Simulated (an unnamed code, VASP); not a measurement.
# SrMn2As2: VASP beside the unnamed code, part 2 of 2

One calculation is typed for both programs; each brings its own data sets and cutoff. How far apart do they land?

VASP 6.6.1 and the unnamed code.

So far: Starting point; VASP: relaxation of cell and atoms, PBEsol.

### 3. The unnamed code: relaxation of cell and atoms, PBEsol

Level of this step: the unnamed code beside VASP: Kohn-Sham DFT, plane waves, PBEsol (unnamed code).

The unnamed code runs on its default PAW (the set named soft_2) files.

The same cell, functional, mesh and smearing now go to the unnamed code, which takes its cutoff from its data sets.

Contents of input.yaml:

```yaml
crystal:
  lattice:
    - [4.0763099881, 0.0, 0.0]
    - [-2.0381549941, 3.5301880034, 0.0]
    - [0.0, 0.0, 7.351467]
  atoms:
    - { symbol: Sr, position: [0.0, 0.0, 0.0] }
    - { symbol: As, position: [0.3333333333, 0.6666666667, 0.282043] }
    - { symbol: As, position: [0.6666666667, 0.3333333333, 0.717957] }
    - { symbol: Mn, position: [0.3333333333, 0.6666666667, 0.612317], spin: 4.0 }
    - { symbol: Mn, position: [0.6666666667, 0.3333333333, 0.387683], spin: -4.0 }
hamiltonian:
  xc: pbesol
  pseudopotentials: { kind: paw }
magnetization:
  spin_polarized: true
kpoints:
  mp_grid: { grid: [8, 8, 4] }
scf:
  occupations: { method: methfessel_paxton, width: 0.15 }
relax:
  f_tol: 0.01
  max_steps: 60
  cell: { stress_tol: 0.05 }
output:
  forces: true
  stress: true
```

Launch:

```bash
> dft run input.yaml --threads 4 --pin off --max-ram 9216MiB --backend cpu --events-out ev --progress --plain --runs-dir out
```

Numbers of over 12 decimals in the logs are rounded to 6 here.

The log of the run:

```text
Engine: dft, aarch64-unknown-linux-gnu
Pseudopotentials: kind: paw
Pseudopotential: Sr, paw, valence charge 10, recommended cutoff 420 eV (normal), Sr.paw
Pseudopotential: As, paw, valence charge 15, recommended cutoff 420 eV (normal), As.paw
Pseudopotential: Mn, paw, valence charge 15, recommended cutoff 420 eV (normal), Mn.paw
Functional definition: PBEsol
  exchange = pbesol_x
  correlation = pbesol_c
Crystal: 5 atoms, lattice volume = 105.789 Å³
Basis set: ecut = 420 eV, 2053 PW (Γ), exchange–correlation on 60×60×100 points (8 copies of the dense FFT grid, shifted against one another)
Bands: 47, of which v1, the nominal top of the filled ones, is band 35 counted from 1 (34 counted from 0)
Symmetry: 6 space group operations
Space group: P3m1 (ITA 156), of the structure as read, at distance tolerance 4.7e-5 Å
Magnetic group: BNS 164.87 (UNI 1317), of the structure as read, at distance tolerance 4.7e-5 Å
k-points: 35 of 256 (time reversal used)
Non-local potential: Sr, projectors of the file, l = 0: 3, l = 1: 2, l = 2: 2
Non-local potential: As, projectors of the file, l = 0: 2, l = 1: 2, l = 2: 3, l = 3: 1
Non-local potential: Mn, projectors of the file, l = 0: 3, l = 1: 2, l = 2: 3, l = 3: 1
PAW form: soft (Blöchl's): semilocal exchange-correlation on the pseudo side does not see the compensation charge
PAW frozen core: Sr, regenerated for the run's functional, and the local potential with it (the file was generated under x = pbe(κ = 0.804, μ = 0.219515), c = pbe(β = 0.066725))
PAW frozen core: As, regenerated for the run's functional, and the local potential with it (the file was generated under x = pbe(κ = 0.804, μ = 0.219515), c = pbe(β = 0.066725))
PAW frozen core: Mn, regenerated for the run's functional, and the local potential with it (the file was generated under x = pbe(κ = 0.804, μ = 0.219515), c = pbe(β = 0.066725))
PAW one-centre angular grid: Sr, 110 points (default); XC on 64 Gauss nodes
PAW one-centre angular grid: As, 590 points (default); XC on 64 Gauss nodes
PAW one-centre angular grid: Mn, 590 points (default); XC on 64 Gauss nodes
Initial density: superposition of atomic densities (chi_scale 0.1, normalization cell, long waves kept (reshape's long-wave potential 0.12 eV rms))
Starting moments: Σ|m| = 8 μB on 2 of 5 sites
Starting magnetic order: antiferromagnet; an inversion exchanges its spin sublattices: spin-degenerate at every k-point
Initial wavefunctions: pseudopotential atomic-orbital guess
Functional: x = pbesol(κ = 0.804, μ = 0.123457), c = pbesol(β = 0.046)
SCF iter   1: F=—  HF=-20858.137337 eV  |F-HF|=—  |Δ(HF+E_count)|=         —  Δρ=2.06e-2 (↑2.06e-2 ↓2.06e-2)  dr2=4.55e0  dr2_m=3.42e-2  M=0.000 μB ∫|m|=8.007 μB  β_m=0.30  ethr=3.10e-3  ⟨swp⟩=7.6  Hψ=14864  notcnv=0  defer=4
Mixer restart at iter 1: flushing history
preconditioner: auto → Kerker (q_TF=auto, 2.547 Å⁻¹)  [metal: Δε(μ)=0.047 eV  Ē_g=9.727 eV  σ=0.150 eV  W_gap=0.17  n_scr=34 (ndim 8)  ℏωp=20.4 eV  f_vac=0.000  D(μ)=2.24/eV (n_scr^D=10)]
spin=Collinear: Kerker preconditioning applied to the charge; magnetization (m = ρ↑ − ρ↓) channel mixes plain (no charge-response kernel on spin).
SCF iter   2: F=—  HF=-20858.118317 eV  |F-HF|=—  |Δ(HF+E_count)|=   1.90e-2  Δρ=1.59e-2 (↑1.59e-2 ↓1.59e-2)  dr2=2.82e0  dr2_m=2.02e-2  M=-0.000 μB ∫|m|=7.975 μB  β_m=0.65  ethr=3.10e-3  ⟨swp⟩=2.1  Hψ=4273  notcnv=0  defer=382
SCF iter   3: F=—  HF=-20858.277694 eV  |F-HF|=—  |Δ(HF+E_count)|=   1.59e-1  Δρ=6.98e-3 (↑6.98e-3 ↓6.97e-3)  dr2=1.29e-1  dr2_m=2.97e-2  M=0.000 μB ∫|m|=7.784 μB  β_m=0.73  ethr=3.10e-3  ⟨swp⟩=2.8  Hψ=5008  notcnv=0  defer=382
SCF iter   4: F=—  HF=-20858.281406 eV  |F-HF|=—  |Δ(HF+E_count)|=         —  Δρ=7.30e-3 (↑7.28e-3 ↓7.30e-3)  dr2=4.33e-2  dr2_m=4.51e-2  M=0.000 μB ∫|m|=7.595 μB  β_m=0.73  ethr=1.84e-4  ⟨swp⟩=2.2  Hψ=5859  notcnv=0  defer=360
Mixer restart at iter 4: flushing history
SCF iter   5: F=—  HF=-20858.267916 eV  |F-HF|=—  |Δ(HF+E_count)|=   1.35e-2  Δρ=2.73e-3 (↑2.73e-3 ↓2.72e-3)  dr2=2.03e-2  dr2_m=5.04e-3  M=-0.000 μB ∫|m|=7.577 μB  β_m=0.86  ethr=6.19e-5  ⟨swp⟩=2.0  Hψ=5521  notcnv=0  defer=382
SCF iter   6: F=—  HF=-20858.266173 eV  |F-HF|=—  |Δ(HF+E_count)|=   1.74e-3  Δρ=1.99e-3 (↑1.95e-3 ↓1.99e-3)  dr2=1.25e-2  dr2_m=4.57e-4  M=0.000 μB ∫|m|=7.565 μB  β_m=0.71  ethr=2.89e-5  ⟨swp⟩=2.0  Hψ=5462  notcnv=0  defer=388
SCF iter   7: F=—  HF=-20858.264128 eV  |F-HF|=—  |Δ(HF+E_count)|=   2.05e-3  Δρ=7.31e-4 (↑7.28e-4 ↓7.31e-4)  dr2=2.02e-3  dr2_m=3.43e-4  M=-0.000 μB ∫|m|=7.578 μB  β_m=0.85  ethr=1.79e-5  ⟨swp⟩=2.0  Hψ=5980  notcnv=0  defer=388
SCF iter   8: F=—  HF=-20858.264301 eV  |F-HF|=—  |Δ(HF+E_count)|=   1.74e-4  Δρ=4.54e-4 (↑4.50e-4 ↓4.54e-4)  dr2=9.56e-4  dr2_m=7.99e-5  M=0.000 μB ∫|m|=7.580 μB  β_m=0.74  ethr=2.88e-6  ⟨swp⟩=2.0  Hψ=5102  notcnv=0  defer=388
SCF iter   9: F=—  HF=-20858.264015 eV  |F-HF|=—  |Δ(HF+E_count)|=   2.86e-4  Δρ=1.79e-4 (↑1.79e-4 ↓1.79e-4)  dr2=1.94e-4  dr2_m=8.38e-6  M=-0.000 μB ∫|m|=7.586 μB  β_m=0.87  ethr=1.37e-6  ⟨swp⟩=2.0  Hψ=5108  notcnv=0  defer=388
[...]
SCF iter  15: F=—  HF=-20858.249888 eV  |F-HF|=—  |Δ(HF+E_count)|=   2.56e-7  S|Δr|=    0.00e0  Δρ=5.21e-6 (↑5.20e-6 ↓5.21e-6)  dr2=6.02e-7  dr2_m=3.54e-9  M=0.000 μB ∫|m|=7.595 μB  β_m=0.86  ethr=4.85e-9  ⟨swp⟩=2.0  Hψ=3415  notcnv=0  defer=388
SCF iter  16: F=—  HF=-20858.249888 eV  |F-HF|=—  |Δ(HF+E_count)|=   4.78e-8  S|Δr|=    0.00e0  Δρ=4.78e-6 (↑4.78e-6 ↓3.94e-6)  dr2=1.50e-7  dr2_m=2.10e-9  M=0.000 μB ∫|m|=7.595 μB  β_m=0.78  ethr=8.59e-10  ⟨swp⟩=2.3  Hψ=4129  notcnv=0  defer=388
SCF iter  17: F=-20858.249888 eV  HF=-20858.249888 eV  |F-HF|=1.19e-8  |Δ(HF+E_count)|=   2.73e-8  S|Δr|=    0.00e0  Δρ=2.14e-6 (↑2.14e-6 ↓2.02e-6)  dr2=1.42e-8  dr2_m=1.54e-9  M=-0.000 μB ∫|m|=7.595 μB  ethr=1.43e-10  ⟨swp⟩=4.0  Hψ=9207  notcnv=0
SCF 1 converged in 17 iterations: F = -20858.249888 eV  dr2 = 1.42e-8
  greatest PAW one-centre occupation: 1.002 electrons in one spin orbital (limit 2), on the Mn atom at site 3 (counted from 0), in its partial waves of l = 1
relax step   1: F+E_penalty+E_count = -20858.24988816 eV  Δ(F+E_penalty+E_count) = +0.000e0 eV  max|allowed force component| = 3.498e-1 eV/Å  Δτ_max = 0.0000 Å  P = -0.459 GPa  Ω = 105.789 Å³  (17 SCF iters, dr2 threshold 1.00e-7 eV, accepted)
[...]
relax step   2: F+E_penalty+E_count = -20858.28518452 eV  Δ(F+E_penalty+E_count) = -3.530e-2 eV  max|allowed force component| = 1.791e-1 eV/Å  Δτ_max = 0.0334 Å  P = +0.406 GPa  Ω = 104.355 Å³  energy of the carried Pulay correction = +2.032e-4 eV  (10 SCF iters, dr2 threshold 5.00e-7 eV, accepted)
[...]
relax step   3: F+E_penalty+E_count = -20858.28997302 eV  Δ(F+E_penalty+E_count) = -4.789e-3 eV  max|allowed force component| = 4.582e-2 eV/Å  Δτ_max = 0.0142 Å  P = +0.035 GPa  Ω = 105.296 Å³  energy of the carried Pulay correction = +6.953e-5 eV  (8 SCF iters, dr2 threshold 5.00e-7 eV, accepted)
[...]
relax step   4: F+E_penalty+E_count = -20858.29025495 eV  Δ(F+E_penalty+E_count) = -2.819e-4 eV  max|allowed force component| = 7.956e-3 eV/Å  Δτ_max = 0.0037 Å  P = +0.006 GPa  Ω = 105.295 Å³  energy of the carried Pulay correction = +6.973e-5 eV  (8 SCF iters, dr2 threshold 1.31e-7 eV, accepted)
[...]
relax step   5: F+E_penalty+E_count = -20858.29018811 eV  Δ(F+E_penalty+E_count) = +6.683e-5 eV  max|allowed force component| = 7.918e-3 eV/Å  Δτ_max = 0.0000 Å  P = +0.007 GPa  Ω = 105.295 Å³  stress off target by 2.12e-2 GPa  SCF on the basis re-selected at this cell (its energy is not comparable with the rows above)  (10 SCF iters)
basis re-selected at this cell: Δ(F+E_penalty+E_count) = +6.683e-5 eV, ΔP = +0.000 GPa vs the last step (what re-selecting the basis moved, of the pressure what is left beyond the Pulay correction that the steps carried, after the strain that the cell walked since its last selection, with what the two solves' SCF thresholds leave and, on support functions, any second-order correction that the steps lacked; it is no measure of the basis error at this ecutwfc). The dense FFT grid was sized anew with the basis: this SCF ran on 30×30×48 points, the steps before it on 30×30×50, so part of this shift can come from that change (see relax.cell in the input reference). [rest of the remark cut]
SCF converged after 10 iterations
Stability not checked: this state was not tested for a lower state beside it, because cold or Methfessel-Paxton smearing, or corrected tetrahedra, fill the levels in a way that the test cannot read (fill_not_monotonic; see scf.lower_state_search)
Magnetization: 0.0000 μB (35.0000 up, 35.0000 down)
Absolute magnetization: 7.6265 μB (∫|ρ↑−ρ↓|, with the PAW one-centre terms)
Spin contamination: 3.6665 ħ² per cell (⟨S²⟩ above its minimum at these occupations)
Per-site moments (μB) at R_I (Å): [(-3.062085134393013e-8, 1.279721), (0.010516, 0.982035), (-0.010517, 0.982036), (3.274577, 0.982035), (-3.274572, 0.982036)]
Free energy (F): -20858.290188 eV
Harris-Foulkes:  -20858.290188 eV  (|F-HF|=1.09e-11)
Internal energy: -20858.289847 eV  (E = F + TS)
E sigma→0 (E₀):  -20858.290103 eV
Entropy (-TS):   -0.000341 eV (-0.068 meV/atom)
Fermi energy:    11.033240 eV
--- Per-component energies (eV) ---
  E_band       = -1102.253609
  E_kinetic    = 1061.827875
  E_local      = -9886.514378  (includes V_loc(G=0)·N_el)
  E_nonlocal   = -636.344097
  E_hartree    = 4577.542463
  E_xc         = -554.560272
  E_vxc        = -609.987747  (∫ρ·V_xc dr)
  E_paw        = -8778.826940  (= ΣΔE_a)
  E_vpaw       = -186.320049  (= ΣTr[D̂ρ^β])
  E_aug_tail   = -0.000002  (compensation charges beyond the density's cutoff)
  E_ewald      = -6643.821002
  E_core_change = 2.406505  (= ΣΔE_core)
  E_smearing   = -0.000341  (= −TS)
  E_closure    = -0.000000  (closes the sum)
  Σ components = -20858.290188   (vs F -20858.290188, Δ=0.00e0)
--- Forces (eV/Å), atoms counted from 1 ---
  atom   1  Sr    -0.00000000    -0.00000000    -0.00007420
  atom   2  As    -0.00000000    -0.00000000    -0.00787929
  atom   3  As     0.00000000     0.00000000     0.00791823
  atom   4  Mn    -0.00000000    -0.00000000    -0.00558998
  atom   5  Mn     0.00000000     0.00000000     0.00562581
  max |Σ_I F_I| component: 5.72e-7 eV/Å
--- Stress (GPa, compression-positive) ---
       -0.000724       0.000000       0.000000
        0.000000      -0.000724       0.000000
        0.000000       0.000000       0.021235
  P = ⅓ Tr σ = 0.0066 GPa (0.066 kbar)
--- Relaxed structure (4 steps of the walk, 4 accepted, 1 SCFs on fresh bases) ---
  F+E_penalty+E_count = -20858.29018811 eV   max|allowed force component| = 7.918e-3 eV/Å   (the final SCF, on the basis selected at the relaxed cell)
  cell:  # Å, volume = 105.2947 Å³
    - [4.118182, 2.9164062989753015e-11, -1.605102932145863e-18]
    - [-2.059091, 3.566450, 8.025514661096694e-19]
    - [-2.894740898438131e-18, 0, 7.169101]
  atoms:
    - { symbol: Sr, position: [0, 0, 1.6762839831360106e-6] }
    - { symbol: As, position: [0.333333, 0.666667, 0.277980] }
    - { symbol: As, position: [0.666667, 0.333333, 0.722020] }
    - { symbol: Mn, position: [0.333333, 0.666667, 0.610056] }
    - { symbol: Mn, position: [0.666667, 0.333333, 0.389943] }
```

The job ended after 51 s (4 threads of Arm Neoverse V1, shared host; peak memory 0.62 GiB).

### 4. Comparison

Known differences besides the PAW data sets themselves: both relaxations stop at a tolerance, which leaves soft axes loose, and VASP keeps its plane-wave basis; the data sets hold 70 valence electrons in the unnamed code (default PAW (the set named soft_2) files) and 46 in VASP; the cutoff is 420 eV in the unnamed code and 450 eV in VASP; the unnamed code makes its cores anew for this functional, VASP keeps those of its PBE data sets; the unnamed code adds a Pulay correction to the stress that steers its cell, VASP none; site moments are counted in spheres of each program's own size. Total energies have different zeros and are not compared.

Compared:

```csv
quantity,unnamed code,VASP,difference
volume (Å³),105.29,105.50,-0.19 %
"edge a after relaxation, in the typed setting (Å)",4.118,4.120,-0.05 %
"edge c after relaxation, in the typed setting (Å)",7.169,7.176,-0.09 %
moment on Mn4 (μB),3.27,3.44,-0.17
moment on Mn5 (μB),-3.27,-3.44,+0.17
```

The walks stopped with 0.01 GPa left in the unnamed code and -0.04 GPa in VASP; each walk ends within a tolerance, so the volume difference is uncertain by about these residues over the bulk modulus, most in soft cells.

### 5. The unnamed code: single point, HSE06

A single point gives forces, pressure and levels at one fixed geometry, so differences don't come from the geometry; what else differs is listed under the comparison.

Contents of input.yaml:

```yaml
crystal:
  lattice:
    - [4.0763099881, 0.0, 0.0]
    - [-2.0381549941, 3.5301880034, 0.0]
    - [0.0, 0.0, 7.351467]
  atoms:
    - { symbol: Sr, position: [0.0, 0.0, 0.0] }
    - { symbol: As, position: [0.3333333333, 0.6666666667, 0.282043] }
    - { symbol: As, position: [0.6666666667, 0.3333333333, 0.717957] }
    - { symbol: Mn, position: [0.3333333333, 0.6666666667, 0.612317], spin: 4.8 }
    - { symbol: Mn, position: [0.6666666667, 0.3333333333, 0.387683], spin: -4.8 }
hamiltonian:
  xc: { exchange: pbe, correlation: pbe, exx: { coeff: 0.25, omega: 0.2 } }
  pseudopotentials: { kind: paw }
magnetization:
  spin_polarized: true
kpoints:
  mp_grid: { grid: [6, 6, 3] }
scf:
  occupations: { method: methfessel_paxton, width: 0.15 }
  n_extra_bands: 11
output:
  forces: true
  stress: true
  eigenvalues: true
```

The log of the run:

```text
[...]
k-point 0 ↑: bands = [... 31 lower, 8.8320, 10.0054, 11.2589, 11.2589, 12.8161, 13.3896, 13.3896, 13.8500, ... 7 higher]
  k-point 1 ↑: bands = [... 31 lower, 8.8973, 9.0292, 11.0958, 11.0958, 13.0092, 13.4725, 13.4725, 14.4886, ... 7 higher]
  k-point 2 ↑: bands = [... 31 lower, 8.7904, 9.5869, 9.9637, 10.6627, 12.4990, 13.5494, 13.5533, 14.2062, ... 7 higher]
  k-point 16 ↓: bands = [... 31 lower, 7.4842, 8.0324, 8.6511, 8.7484, 12.9367, 12.9829, 13.0010, 14.1285, ... 7 higher]
[key lines of the parts left out:]
Magnetization: 0.0000 μB (35.0000 up, 35.0000 down)
Free energy (F): -21061.521532 eV
Fermi energy:    11.441230 eV
P = ⅓ Tr σ = 10.0469 GPa (100.469 kbar)
```

Elapsed: 3.4 min, on 4 threads; peak memory 2.8 GiB.

The run ends at a pressure of 10.05 GPa, with forces up to 1.4 eV/Å.

### 6. VASP: single point, HSE06

The same cell, functional, mesh and smearing now go to VASP, with its own data sets and cutoff.

Contents of INCAR:

```
SYSTEM = SrMn2As2
PREC = Accurate
ENCUT = 400
EDIFF = 1E-07
NELM = 200
ISMEAR = 1
SIGMA = 0.15
LREAL = .FALSE.
ALGO = Normal
LHFCALC = .TRUE.
AEXX = 0.25
GGA = PE
HFSCREEN = 0.2
LASPH = .TRUE.
NBANDS = 31
ISPIN = 2
MAGMOM = 0 0 0 4.8 -4.8
LMAXMIX = 4
PRECFOCK = Fast
LORBIT = 11
LWAVE = .FALSE.
LCHARG = .FALSE.
KPAR = 8
```

Contents of POSCAR:

```
SrMn2As2
1.0
    4.0763099881      0.0000000000      0.0000000000
   -2.0381549941      3.5301880034      0.0000000000
    0.0000000000      0.0000000000      7.3514670000
Sr As Mn
1 2 2
Direct
    0.0000000000      0.0000000000      0.0000000000
    0.3333333333      0.6666666667      0.2820430000
    0.6666666667      0.3333333333      0.7179570000
    0.3333333333      0.6666666667      0.6123170000
    0.6666666667      0.3333333333      0.3876830000
```

Contents of KPOINTS:

```
Automatic mesh
0
Gamma
6 6 3
0 0 0
```

The projector-augmented-wave data sets are Sr_sv, As and Mn_pv (PBE family, release 64).

Launch:

```bash
> mpirun -np 8 vasp_std
```

The log of the run:

```text
[banner, memory and clock lines left out]
running    8 mpi-ranks, on    1 nodes
[...]
[... a notice as in an earlier step ...]

 LDA part: xc-table for (Slater+PW92), standard interpolation
 found WAVECAR, reading the header
 POSCAR, INCAR and KPOINTS ok, starting setup
[...]
reading WAVECAR
 the WAVECAR file was read successfully
 initial charge from wavefunction
 entering main loop
       N       E                     dE             d eps       ncg     rms          rms(c)
DAV:   1    -0.425225923328E+02   -0.42523E+02   -0.27022E+00  2570   0.187E+01    0.782E+00
DAV:   2    -0.430582348661E+02   -0.53564E+00   -0.12171E+00  2667   0.931E+00    0.554E+00
DAV:   3    -0.431175166149E+02   -0.59282E-01   -0.27233E-01  2569   0.306E+00    0.348E+00
DAV:   4    -0.431158185472E+02    0.16981E-02   -0.33199E-02  2617   0.105E+00    0.206E+00
[...]
DAV:  10    -0.431155901621E+02    0.25531E-05   -0.39660E-06  3001   0.111E-02    0.749E-02
DAV:  11    -0.431155895332E+02    0.62890E-06   -0.11924E-06  2585   0.753E-03    0.438E-02
DAV:  12    -0.431155896076E+02   -0.74381E-07   -0.37620E-07  2277   0.386E-03
   1 F= -.43115590E+02 E0= -.43115763E+02  d E =0.521154E-03  mag=     0.0000
```

Parts of OUTCAR (step 6):

```text
 POSITION                                       TOTAL-FORCE (eV/Angst)
 -----------------------------------------------------------------------------------
      0.00000      0.00000      0.00000         0.000000      0.000000      0.000000
     -0.00000      2.35346      2.07343        -0.000000     -0.000000     -1.443844
      2.03815      1.17673      5.27804         0.000000      0.000000      1.443844
     -0.00000      2.35346      4.50143        -0.000000      0.000000      0.306324
      2.03815      1.17673      2.85004        -0.000000     -0.000000     -0.306324
 -----------------------------------------------------------------------------------
    total drift:                               -0.000001      0.000000      0.000001

  FREE ENERGIE OF THE ION-ELECTRON SYSTEM (eV)
  ---------------------------------------------------
  free  energy   TOTEN  =       -43.1155896076 eV

  energy  without entropy=      -43.1161107613  energy(sigma->0) =      -43.11576333

 magnetization (x)
# of ion       s       p       d       tot
------------------------------------------
    1        0.000   0.000   0.000   0.000
    2        0.001   0.015  -0.009   0.007
    3       -0.001  -0.015   0.009  -0.007
    4        0.049   0.070   4.084   4.203
    5       -0.049  -0.070  -4.084  -4.203
--------------------------------------------------
tot          0.000   0.000   0.000   0.000

[... 3 further parts left out ...]
[key lines of the parts left out:]
E-fermi :   5.5961
```

The gap is read on the k-mesh alone, so it is an upper bound where the band edges lie off the mesh. Methfessel-Paxton smearing is not meant for a cell with a gap.

### 7. Comparison

What differs besides the data sets and the points named for the pairs above, as far as they apply: exact exchange at q = 0 is treated differently, which shows on coarse meshes; VASP keeps PBE cores, the unnamed code makes them for the functional; the cutoff is 420 eV in the unnamed code and 400 eV in VASP; VASP takes a coarser grid for exact exchange (PRECFOCK = Fast). Total energies have different zeros and are not compared.

Compared:

```csv
quantity,unnamed code,VASP,difference
gap on the k mesh (eV),0.410,0.411,-0.001
moment on Mn4 (μB),4.05,4.20,-0.16
moment on Mn5 (μB),-4.05,-4.20,+0.16
```

Forces (eV/Å; atoms numbered as in POSCAR):

```csv
atom,"unnamed code x, y, z","VASP x, y, z"
Sr1,"0.000, 0.000, 0.000","0.000, 0.000, 0.000"
As2,"0.000, 0.000, -1.446","0.000, 0.000, -1.444"
As3,"0.000, 0.000, 1.446","0.000, 0.000, 1.444"
Mn4,"0.000, 0.000, 0.294","0.000, 0.000, 0.306"
Mn5,"0.000, 0.000, -0.294","0.000, 0.000, -0.306"
```

The forces differ by 4.6 meV/Å r.m.s., which is 0.8 % of the r.m.s. force of 0.54 eV/Å (both taken over all components).

### 8. Summary of results

```
difference in volume (relaxation of cell and atoms, PBEsol) : -0.19 %
r.m.s. force difference (single point, HSE06)               : 0.85 % of the r.m.s. force
```

**Reading.** The r.m.s. force difference is 0.85 % of the r.m.s. force (single point, HSE06), within the 3 % picked in this series as the mark of a large difference. Differences of this kind measure data sets and numerical settings, not the functional's error against experiment.

[Lines on the potential files, build, host, timing and source positions are cut from VASP's logs without a mark.]

[Logs are printed without paths, hosts, clocks, repeated set-up lines and the standing remarks that a program may print on its own settings, such as how far it seeks lower states.]

[Hosts, paths, dates, database ids (printed as entryN), source tags and the programs' standing remarks are cut or masked in the printed files.]
